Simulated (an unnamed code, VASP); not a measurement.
# Sn in two plane-wave programs, part 2 of 3

Wanted: the spread between two codes on one cell, functional and k mesh. The cell is taken from a series of runs on this material, whose earlier steps may have relaxed, scaled, displaced or heated it; both programs get it as it stands.

VASP 6.6.1 and the unnamed code.

So far: Starting point; the unnamed code: zone-centre phonons, PBEsol.

## Step 3: VASP: zone-centre phonons, PBEsol

Level of this step: PBEsol; plane waves and PAW (Sn_d) (VASP).

The same cell, functional, mesh and smearing now go to VASP, with its own data sets.

Lines of VASP's logs that name or quote its potential files are left out.

INCAR

```
SYSTEM = Sn
PREC = Accurate
ENCUT = 500
EDIFF = 1E-08
NELM = 120
ISMEAR = 0
SIGMA = 0.015
LREAL = .FALSE.
ALGO = Normal
GGA = PS
NBANDS = 20
LORBIT = 11
LWAVE = .FALSE.
LCHARG = .FALSE.
ISIF = 2
ISYM = 2
IBRION = 8
LASPH = .TRUE.
GGA_COMPAT = .FALSE.
KPAR = 2
```

POSCAR

```
Sn
1.0
    0.0684302754      3.2727041324      3.2727041324
    3.2727041324      0.0684302754      3.2727041324
    3.2727041324      3.2727041324      0.0684302754
Sn
2
Direct
    0.5017339869      0.5017339869      0.5017339869
    0.7482660131      0.7482660131      0.7482660131
```

KPOINTS

```
Points of the shifted mesh
1728
Reciprocal
 0.0416666667  0.0416666667  0.0416666667 1
 0.0416666667  0.0416666667  0.1250000000 1
 0.0416666667  0.0416666667  0.2083333333 1
 0.0416666667  0.0416666667  0.2916666667 1
 0.0416666667  0.0416666667  0.3750000000 1
 0.0416666667  0.0416666667  0.4583333333 1
 0.0416666667  0.0416666667  0.5416666667 1
 0.0416666667  0.0416666667  0.6250000000 1
 0.0416666667  0.0416666667  0.7083333333 1
 0.0416666667  0.0416666667  0.7916666667 1
 0.0416666667  0.0416666667  0.8750000000 1
 0.0416666667  0.0416666667  0.9583333333 1
 0.0416666667  0.1250000000  0.0416666667 1
 0.0416666667  0.1250000000  0.1250000000 1
 0.0416666667  0.1250000000  0.2083333333 1
 0.0416666667  0.1250000000  0.2916666667 1
 0.0416666667  0.1250000000  0.3750000000 1
 0.0416666667  0.1250000000  0.4583333333 1
 0.0416666667  0.1250000000  0.5416666667 1
 0.0416666667  0.1250000000  0.6250000000 1
 0.0416666667  0.1250000000  0.7083333333 1
 0.0416666667  0.1250000000  0.7916666667 1
 0.0416666667  0.1250000000  0.8750000000 1
 0.0416666667  0.1250000000  0.9583333333 1
 0.0416666667  0.2083333333  0.0416666667 1
 0.0416666667  0.2083333333  0.1250000000 1
 0.0416666667  0.2083333333  0.2083333333 1
 0.0416666667  0.2083333333  0.2916666667 1
 0.0416666667  0.2083333333  0.3750000000 1
 0.0416666667  0.2083333333  0.4583333333 1
 0.0416666667  0.2083333333  0.5416666667 1
 0.0416666667  0.2083333333  0.6250000000 1
 0.0416666667  0.2083333333  0.7083333333 1
 0.0416666667  0.2083333333  0.7916666667 1
 0.0416666667  0.2083333333  0.8750000000 1
 0.0416666667  0.2083333333  0.9583333333 1
 0.0416666667  0.2916666667  0.0416666667 1
 0.0416666667  0.2916666667  0.1250000000 1
 0.0416666667  0.2916666667  0.2083333333 1
 0.0416666667  0.2916666667  0.2916666667 1
 0.0416666667  0.2916666667  0.3750000000 1
 0.0416666667  0.2916666667  0.4583333333 1
 0.0416666667  0.2916666667  0.5416666667 1
 0.0416666667  0.2916666667  0.6250000000 1
 0.0416666667  0.2916666667  0.7083333333 1
 0.0416666667  0.2916666667  0.7916666667 1
 0.0416666667  0.2916666667  0.8750000000 1
 0.0416666667  0.2916666667  0.9583333333 1
 0.0416666667  0.3750000000  0.0416666667 1
 0.0416666667  0.3750000000  0.1250000000 1
 0.0416666667  0.3750000000  0.2083333333 1
 0.0416666667  0.3750000000  0.2916666667 1
 0.0416666667  0.3750000000  0.3750000000 1
 0.0416666667  0.3750000000  0.4583333333 1
 0.0416666667  0.3750000000  0.5416666667 1
 0.0416666667  0.3750000000  0.6250000000 1
 0.0416666667  0.3750000000  0.7083333333 1
 0.0416666667  0.3750000000  0.7916666667 1
 0.0416666667  0.3750000000  0.8750000000 1
 0.0416666667  0.3750000000  0.9583333333 1
 0.0416666667  0.4583333333  0.0416666667 1
 0.0416666667  0.4583333333  0.1250000000 1
 0.0416666667  0.4583333333  0.2083333333 1
 0.0416666667  0.4583333333  0.2916666667 1
 0.0416666667  0.4583333333  0.3750000000 1
 0.0416666667  0.4583333333  0.4583333333 1
 0.0416666667  0.4583333333  0.5416666667 1
 0.0416666667  0.4583333333  0.6250000000 1
 0.0416666667  0.4583333333  0.7083333333 1
 0.0416666667  0.4583333333  0.7916666667 1
 0.0416666667  0.4583333333  0.8750000000 1
 0.0416666667  0.4583333333  0.9583333333 1
 0.0416666667  0.5416666667  0.0416666667 1
 0.0416666667  0.5416666667  0.1250000000 1
 0.0416666667  0.5416666667  0.2083333333 1
 0.0416666667  0.5416666667  0.2916666667 1
 0.0416666667  0.5416666667  0.3750000000 1
 0.0416666667  0.5416666667  0.4583333333 1
 0.0416666667  0.5416666667  0.5416666667 1
 0.0416666667  0.5416666667  0.6250000000 1
 0.0416666667  0.5416666667  0.7083333333 1
 0.0416666667  0.5416666667  0.7916666667 1
 0.0416666667  0.5416666667  0.8750000000 1
 0.0416666667  0.5416666667  0.9583333333 1
 0.0416666667  0.6250000000  0.0416666667 1
 0.0416666667  0.6250000000  0.1250000000 1
 0.0416666667  0.6250000000  0.2083333333 1
 0.0416666667  0.6250000000  0.2916666667 1
 0.0416666667  0.6250000000  0.3750000000 1
 0.0416666667  0.6250000000  0.4583333333 1
 0.0416666667  0.6250000000  0.5416666667 1
 0.0416666667  0.6250000000  0.6250000000 1
 0.0416666667  0.6250000000  0.7083333333 1
 0.0416666667  0.6250000000  0.7916666667 1
 0.0416666667  0.6250000000  0.8750000000 1
 0.0416666667  0.6250000000  0.9583333333 1
 0.0416666667  0.7083333333  0.0416666667 1
 0.0416666667  0.7083333333  0.1250000000 1
 0.0416666667  0.7083333333  0.2083333333 1
 0.0416666667  0.7083333333  0.2916666667 1
 0.0416666667  0.7083333333  0.3750000000 1
 0.0416666667  0.7083333333  0.4583333333 1
 0.0416666667  0.7083333333  0.5416666667 1
 0.0416666667  0.7083333333  0.6250000000 1
 0.0416666667  0.7083333333  0.7083333333 1
 0.0416666667  0.7083333333  0.7916666667 1
 0.0416666667  0.7083333333  0.8750000000 1
 0.0416666667  0.7083333333  0.9583333333 1
 0.0416666667  0.7916666667  0.0416666667 1
 0.0416666667  0.7916666667  0.1250000000 1
 0.0416666667  0.7916666667  0.2083333333 1
 0.0416666667  0.7916666667  0.2916666667 1
[... 1390 lines left out ...]
 0.8750000000  0.4583333333  0.1250000000 1
 0.8750000000  0.4583333333  0.2083333333 1
 0.8750000000  0.4583333333  0.2916666667 1
 0.8750000000  0.4583333333  0.3750000000 1
 0.8750000000  0.4583333333  0.4583333333 1
 0.8750000000  0.4583333333  0.5416666667 1
 0.8750000000  0.4583333333  0.6250000000 1
 0.8750000000  0.4583333333  0.7083333333 1
 0.8750000000  0.4583333333  0.7916666667 1
 0.8750000000  0.4583333333  0.8750000000 1
 0.8750000000  0.4583333333  0.9583333333 1
 0.8750000000  0.5416666667  0.0416666667 1
 0.8750000000  0.5416666667  0.1250000000 1
 0.8750000000  0.5416666667  0.2083333333 1
 0.8750000000  0.5416666667  0.2916666667 1
 0.8750000000  0.5416666667  0.3750000000 1
 0.8750000000  0.5416666667  0.4583333333 1
 0.8750000000  0.5416666667  0.5416666667 1
 0.8750000000  0.5416666667  0.6250000000 1
 0.8750000000  0.5416666667  0.7083333333 1
 0.8750000000  0.5416666667  0.7916666667 1
 0.8750000000  0.5416666667  0.8750000000 1
 0.8750000000  0.5416666667  0.9583333333 1
 0.8750000000  0.6250000000  0.0416666667 1
 0.8750000000  0.6250000000  0.1250000000 1
 0.8750000000  0.6250000000  0.2083333333 1
 0.8750000000  0.6250000000  0.2916666667 1
 0.8750000000  0.6250000000  0.3750000000 1
 0.8750000000  0.6250000000  0.4583333333 1
 0.8750000000  0.6250000000  0.5416666667 1
 0.8750000000  0.6250000000  0.6250000000 1
 0.8750000000  0.6250000000  0.7083333333 1
 0.8750000000  0.6250000000  0.7916666667 1
 0.8750000000  0.6250000000  0.8750000000 1
 0.8750000000  0.6250000000  0.9583333333 1
 0.8750000000  0.7083333333  0.0416666667 1
 0.8750000000  0.7083333333  0.1250000000 1
 0.8750000000  0.7083333333  0.2083333333 1
 0.8750000000  0.7083333333  0.2916666667 1
 0.8750000000  0.7083333333  0.3750000000 1
 0.8750000000  0.7083333333  0.4583333333 1
 0.8750000000  0.7083333333  0.5416666667 1
 0.8750000000  0.7083333333  0.6250000000 1
 0.8750000000  0.7083333333  0.7083333333 1
 0.8750000000  0.7083333333  0.7916666667 1
 0.8750000000  0.7083333333  0.8750000000 1
 0.8750000000  0.7083333333  0.9583333333 1
 0.8750000000  0.7916666667  0.0416666667 1
 0.8750000000  0.7916666667  0.1250000000 1
 0.8750000000  0.7916666667  0.2083333333 1
 0.8750000000  0.7916666667  0.2916666667 1
 0.8750000000  0.7916666667  0.3750000000 1
 0.8750000000  0.7916666667  0.4583333333 1
 0.8750000000  0.7916666667  0.5416666667 1
 0.8750000000  0.7916666667  0.6250000000 1
 0.8750000000  0.7916666667  0.7083333333 1
 0.8750000000  0.7916666667  0.7916666667 1
 0.8750000000  0.7916666667  0.8750000000 1
 0.8750000000  0.7916666667  0.9583333333 1
 0.8750000000  0.8750000000  0.0416666667 1
 0.8750000000  0.8750000000  0.1250000000 1
 0.8750000000  0.8750000000  0.2083333333 1
 0.8750000000  0.8750000000  0.2916666667 1
 0.8750000000  0.8750000000  0.3750000000 1
 0.8750000000  0.8750000000  0.4583333333 1
 0.8750000000  0.8750000000  0.5416666667 1
 0.8750000000  0.8750000000  0.6250000000 1
 0.8750000000  0.8750000000  0.7083333333 1
 0.8750000000  0.8750000000  0.7916666667 1
 0.8750000000  0.8750000000  0.8750000000 1
 0.8750000000  0.8750000000  0.9583333333 1
 0.8750000000  0.9583333333  0.0416666667 1
 0.8750000000  0.9583333333  0.1250000000 1
 0.8750000000  0.9583333333  0.2083333333 1
 0.8750000000  0.9583333333  0.2916666667 1
 0.8750000000  0.9583333333  0.3750000000 1
 0.8750000000  0.9583333333  0.4583333333 1
 0.8750000000  0.9583333333  0.5416666667 1
 0.8750000000  0.9583333333  0.6250000000 1
 0.8750000000  0.9583333333  0.7083333333 1
 0.8750000000  0.9583333333  0.7916666667 1
 0.8750000000  0.9583333333  0.8750000000 1
 0.8750000000  0.9583333333  0.9583333333 1
 0.9583333333  0.0416666667  0.0416666667 1
 0.9583333333  0.0416666667  0.1250000000 1
 0.9583333333  0.0416666667  0.2083333333 1
 0.9583333333  0.0416666667  0.2916666667 1
 0.9583333333  0.0416666667  0.3750000000 1
 0.9583333333  0.0416666667  0.4583333333 1
 0.9583333333  0.0416666667  0.5416666667 1
 0.9583333333  0.0416666667  0.6250000000 1
 0.9583333333  0.0416666667  0.7083333333 1
 0.9583333333  0.0416666667  0.7916666667 1
 0.9583333333  0.0416666667  0.8750000000 1
 0.9583333333  0.0416666667  0.9583333333 1
 0.9583333333  0.1250000000  0.0416666667 1
 0.9583333333  0.1250000000  0.1250000000 1
 0.9583333333  0.1250000000  0.2083333333 1
 0.9583333333  0.1250000000  0.2916666667 1
 0.9583333333  0.1250000000  0.3750000000 1
 0.9583333333  0.1250000000  0.4583333333 1
 0.9583333333  0.1250000000  0.5416666667 1
 0.9583333333  0.1250000000  0.6250000000 1
 0.9583333333  0.1250000000  0.7083333333 1
 0.9583333333  0.1250000000  0.7916666667 1
 0.9583333333  0.1250000000  0.8750000000 1
 0.9583333333  0.1250000000  0.9583333333 1
 0.9583333333  0.2083333333  0.0416666667 1
 0.9583333333  0.2083333333  0.1250000000 1
 0.9583333333  0.2083333333  0.2083333333 1
 0.9583333333  0.2083333333  0.2916666667 1
 0.9583333333  0.2083333333  0.3750000000 1
 0.9583333333  0.2083333333  0.4583333333 1
 0.9583333333  0.2083333333  0.5416666667 1
 0.9583333333  0.2083333333  0.6250000000 1
 0.9583333333  0.2083333333  0.7083333333 1
 0.9583333333  0.2083333333  0.7916666667 1
 0.9583333333  0.2083333333  0.8750000000 1
 0.9583333333  0.2083333333  0.9583333333 1
 0.9583333333  0.2916666667  0.0416666667 1
 0.9583333333  0.2916666667  0.1250000000 1
 0.9583333333  0.2916666667  0.2083333333 1
 0.9583333333  0.2916666667  0.2916666667 1
 0.9583333333  0.2916666667  0.3750000000 1
 0.9583333333  0.2916666667  0.4583333333 1
 0.9583333333  0.2916666667  0.5416666667 1
 0.9583333333  0.2916666667  0.6250000000 1
 0.9583333333  0.2916666667  0.7083333333 1
 0.9583333333  0.2916666667  0.7916666667 1
 0.9583333333  0.2916666667  0.8750000000 1
 0.9583333333  0.2916666667  0.9583333333 1
 0.9583333333  0.3750000000  0.0416666667 1
 0.9583333333  0.3750000000  0.1250000000 1
 0.9583333333  0.3750000000  0.2083333333 1
 0.9583333333  0.3750000000  0.2916666667 1
 0.9583333333  0.3750000000  0.3750000000 1
 0.9583333333  0.3750000000  0.4583333333 1
 0.9583333333  0.3750000000  0.5416666667 1
 0.9583333333  0.3750000000  0.6250000000 1
 0.9583333333  0.3750000000  0.7083333333 1
 0.9583333333  0.3750000000  0.7916666667 1
 0.9583333333  0.3750000000  0.8750000000 1
 0.9583333333  0.3750000000  0.9583333333 1
 0.9583333333  0.4583333333  0.0416666667 1
 0.9583333333  0.4583333333  0.1250000000 1
 0.9583333333  0.4583333333  0.2083333333 1
 0.9583333333  0.4583333333  0.2916666667 1
 0.9583333333  0.4583333333  0.3750000000 1
 0.9583333333  0.4583333333  0.4583333333 1
 0.9583333333  0.4583333333  0.5416666667 1
 0.9583333333  0.4583333333  0.6250000000 1
 0.9583333333  0.4583333333  0.7083333333 1
 0.9583333333  0.4583333333  0.7916666667 1
 0.9583333333  0.4583333333  0.8750000000 1
 0.9583333333  0.4583333333  0.9583333333 1
 0.9583333333  0.5416666667  0.0416666667 1
 0.9583333333  0.5416666667  0.1250000000 1
 0.9583333333  0.5416666667  0.2083333333 1
 0.9583333333  0.5416666667  0.2916666667 1
 0.9583333333  0.5416666667  0.3750000000 1
 0.9583333333  0.5416666667  0.4583333333 1
 0.9583333333  0.5416666667  0.5416666667 1
 0.9583333333  0.5416666667  0.6250000000 1
 0.9583333333  0.5416666667  0.7083333333 1
 0.9583333333  0.5416666667  0.7916666667 1
 0.9583333333  0.5416666667  0.8750000000 1
 0.9583333333  0.5416666667  0.9583333333 1
 0.9583333333  0.6250000000  0.0416666667 1
 0.9583333333  0.6250000000  0.1250000000 1
 0.9583333333  0.6250000000  0.2083333333 1
 0.9583333333  0.6250000000  0.2916666667 1
 0.9583333333  0.6250000000  0.3750000000 1
 0.9583333333  0.6250000000  0.4583333333 1
 0.9583333333  0.6250000000  0.5416666667 1
 0.9583333333  0.6250000000  0.6250000000 1
 0.9583333333  0.6250000000  0.7083333333 1
 0.9583333333  0.6250000000  0.7916666667 1
 0.9583333333  0.6250000000  0.8750000000 1
 0.9583333333  0.6250000000  0.9583333333 1
 0.9583333333  0.7083333333  0.0416666667 1
 0.9583333333  0.7083333333  0.1250000000 1
 0.9583333333  0.7083333333  0.2083333333 1
 0.9583333333  0.7083333333  0.2916666667 1
 0.9583333333  0.7083333333  0.3750000000 1
 0.9583333333  0.7083333333  0.4583333333 1
 0.9583333333  0.7083333333  0.5416666667 1
 0.9583333333  0.7083333333  0.6250000000 1
 0.9583333333  0.7083333333  0.7083333333 1
 0.9583333333  0.7083333333  0.7916666667 1
 0.9583333333  0.7083333333  0.8750000000 1
 0.9583333333  0.7083333333  0.9583333333 1
 0.9583333333  0.7916666667  0.0416666667 1
 0.9583333333  0.7916666667  0.1250000000 1
 0.9583333333  0.7916666667  0.2083333333 1
 0.9583333333  0.7916666667  0.2916666667 1
 0.9583333333  0.7916666667  0.3750000000 1
 0.9583333333  0.7916666667  0.4583333333 1
 0.9583333333  0.7916666667  0.5416666667 1
 0.9583333333  0.7916666667  0.6250000000 1
 0.9583333333  0.7916666667  0.7083333333 1
 0.9583333333  0.7916666667  0.7916666667 1
 0.9583333333  0.7916666667  0.8750000000 1
 0.9583333333  0.7916666667  0.9583333333 1
 0.9583333333  0.8750000000  0.0416666667 1
 0.9583333333  0.8750000000  0.1250000000 1
 0.9583333333  0.8750000000  0.2083333333 1
 0.9583333333  0.8750000000  0.2916666667 1
 0.9583333333  0.8750000000  0.3750000000 1
 0.9583333333  0.8750000000  0.4583333333 1
 0.9583333333  0.8750000000  0.5416666667 1
 0.9583333333  0.8750000000  0.6250000000 1
 0.9583333333  0.8750000000  0.7083333333 1
 0.9583333333  0.8750000000  0.7916666667 1
 0.9583333333  0.8750000000  0.8750000000 1
 0.9583333333  0.8750000000  0.9583333333 1
 0.9583333333  0.9583333333  0.0416666667 1
 0.9583333333  0.9583333333  0.1250000000 1
 0.9583333333  0.9583333333  0.2083333333 1
 0.9583333333  0.9583333333  0.2916666667 1
 0.9583333333  0.9583333333  0.3750000000 1
 0.9583333333  0.9583333333  0.4583333333 1
 0.9583333333  0.9583333333  0.5416666667 1
 0.9583333333  0.9583333333  0.6250000000 1
 0.9583333333  0.9583333333  0.7083333333 1
 0.9583333333  0.9583333333  0.7916666667 1
 0.9583333333  0.9583333333  0.8750000000 1
 0.9583333333  0.9583333333  0.9583333333 1
```

PAW data sets: Sn_d (PBE family, release 64).

Started as:

```
$ mpirun -np 2 vasp_std
```

Output:

```text
[banner, memory and clock lines left out]
running    2 mpi-ranks, on    1 nodes
 distrk:  each k-point on    1 cores,    2 groups
 distr:  one band on    1 cores,    1 groups

 POSCAR found type information on POSCAR Sn
 POSCAR found :  1 types and       2 ions
|                                                                             |
|               ----> ADVICE to this user running VASP <----                  |
|                                                                             |
|     You enforced a specific xc type in the INCAR file but a different       |
|     [... a line on the potential file left out ...]
|     I HOPE YOU KNOW WHAT YOU ARE DOING!                                     |
|                                                                             |

 LDA part: xc-table for (Slater+PW92), standard interpolation
 POSCAR, INCAR and KPOINTS ok, starting setup
 FFT: planning ... GRIDC
 FFT: planning ... GRID_SOFT
 FFT: planning ... GRID
 WAVECAR not read
 entering main loop
       N       E                     dE             d eps       ncg     rms          rms(c)
DAV:   1     0.220880083151E+03    0.22088E+03   -0.14764E+04 69576   0.200E+03
DAV:   2     0.146876703417E+02   -0.20619E+03   -0.20246E+03 69284   0.440E+02
DAV:   3    -0.781522635411E+01   -0.22503E+02   -0.22361E+02 79132   0.142E+02
DAV:   4    -0.853212548506E+01   -0.71690E+00   -0.71651E+00 78440   0.286E+01
DAV:   5    -0.855693092271E+01   -0.24805E-01   -0.24805E-01 94908   0.518E+00    0.331E+00
DAV:   6    -0.848297615489E+01    0.73955E-01   -0.45682E-02 93208   0.280E+00    0.187E+00
DAV:   7    -0.844784264244E+01    0.35134E-01   -0.57645E-02 76804   0.266E+00    0.169E-01
DAV:   8    -0.844880182837E+01   -0.95919E-03   -0.71702E-03 76440   0.100E+00    0.570E-02
DAV:   9    -0.844904896363E+01   -0.24714E-03   -0.35476E-04 83572   0.139E-01    0.121E-02
DAV:  10    -0.844906082365E+01   -0.11860E-04   -0.23167E-05 83956   0.467E-02    0.571E-03
DAV:  11    -0.844906261059E+01   -0.17869E-05   -0.43255E-06 87652   0.141E-02    0.135E-03
DAV:  12    -0.844906254318E+01    0.67415E-07   -0.44411E-07 80708   0.647E-03    0.715E-04
DAV:  13    -0.844906257492E+01   -0.31743E-07   -0.50683E-08 67164   0.173E-03    0.187E-04
DAV:  14    -0.844906257213E+01    0.27921E-08   -0.44147E-09 47516   0.734E-04
   1 F= -.84490626E+01 E0= -.84490467E+01  d E =-.318082E-04
 Linear response reoptimize wavefunctions to high precision
DAV:   1    -0.844906257702E+01   -0.48881E-08   -0.18978E-09 48080   0.579E-04
DAV:   2    -0.844906257707E+01   -0.51386E-10   -0.49541E-10 40176   0.240E-04
 Linear response DOF=           1
 Linear response progress:
  Degree of freedom:   1/  1
       N       E                     dE             d eps       ncg     rms          rms(c)
RMM:   1    -0.214016383020E+00   -0.21402E+00    0.57050E-01 86612   0.101E+01
RMM:   2    -0.220675711018E+00   -0.66593E-02   -0.19944E-02121042   0.118E+00    0.708E-02
RMM:   3    -0.220858991671E+00   -0.18328E-03   -0.16499E-03127416   0.327E-01    0.329E-02
RMM:   4    -0.220778533804E+00    0.80458E-04   -0.11468E-04126675   0.985E-02    0.116E-02
RMM:   5    -0.220773734422E+00    0.47994E-05   -0.16892E-05129648   0.335E-02    0.385E-03
RMM:   6    -0.220773727234E+00    0.71878E-08   -0.13363E-06127860   0.975E-03    0.192E-03
RMM:   7    -0.220771057495E+00    0.26697E-05   -0.38499E-07127770   0.356E-03    0.295E-04
RMM:   8    -0.220768693820E+00    0.23637E-05   -0.34960E-08132422   0.126E-03    0.244E-04
RMM:   9    -0.220766352790E+00    0.23410E-05   -0.76124E-08130272   0.533E-04    0.596E-05
RMM:  10    -0.220766817374E+00   -0.46458E-06    0.38612E-08138830   0.221E-04    0.340E-05
RMM:  11    -0.220766774278E+00    0.43096E-07    0.35850E-08132548   0.112E-04    0.648E-06
RMM:  12    -0.220766768090E+00    0.61879E-08    0.13118E-08142101   0.608E-05    0.622E-06
 first order change of Fermi-energy  -0.76938E-01
 force on displaced ion       1 direction 1 :  -7.796   0.046   0.046
 Linear response finished
```

Hardware: 2 MPI ranks of AMD EPYC 7R43 (Zen 3), shared host.

(Continued in part 3 of 3.)

[Lines on the potential files, build, host, timing and source positions are cut from VASP's logs without a mark.]

[Logs are printed without paths, hosts, clocks, repeated set-up lines and the standing remarks that a program may print on its own settings, such as how far it seeks lower states.]

[Hosts, paths, dates, database ids (printed as entryN), source tags and the programs' standing remarks are cut or masked in the printed files.]

[VASP runs that did not converge can be left out without a line of their own.]
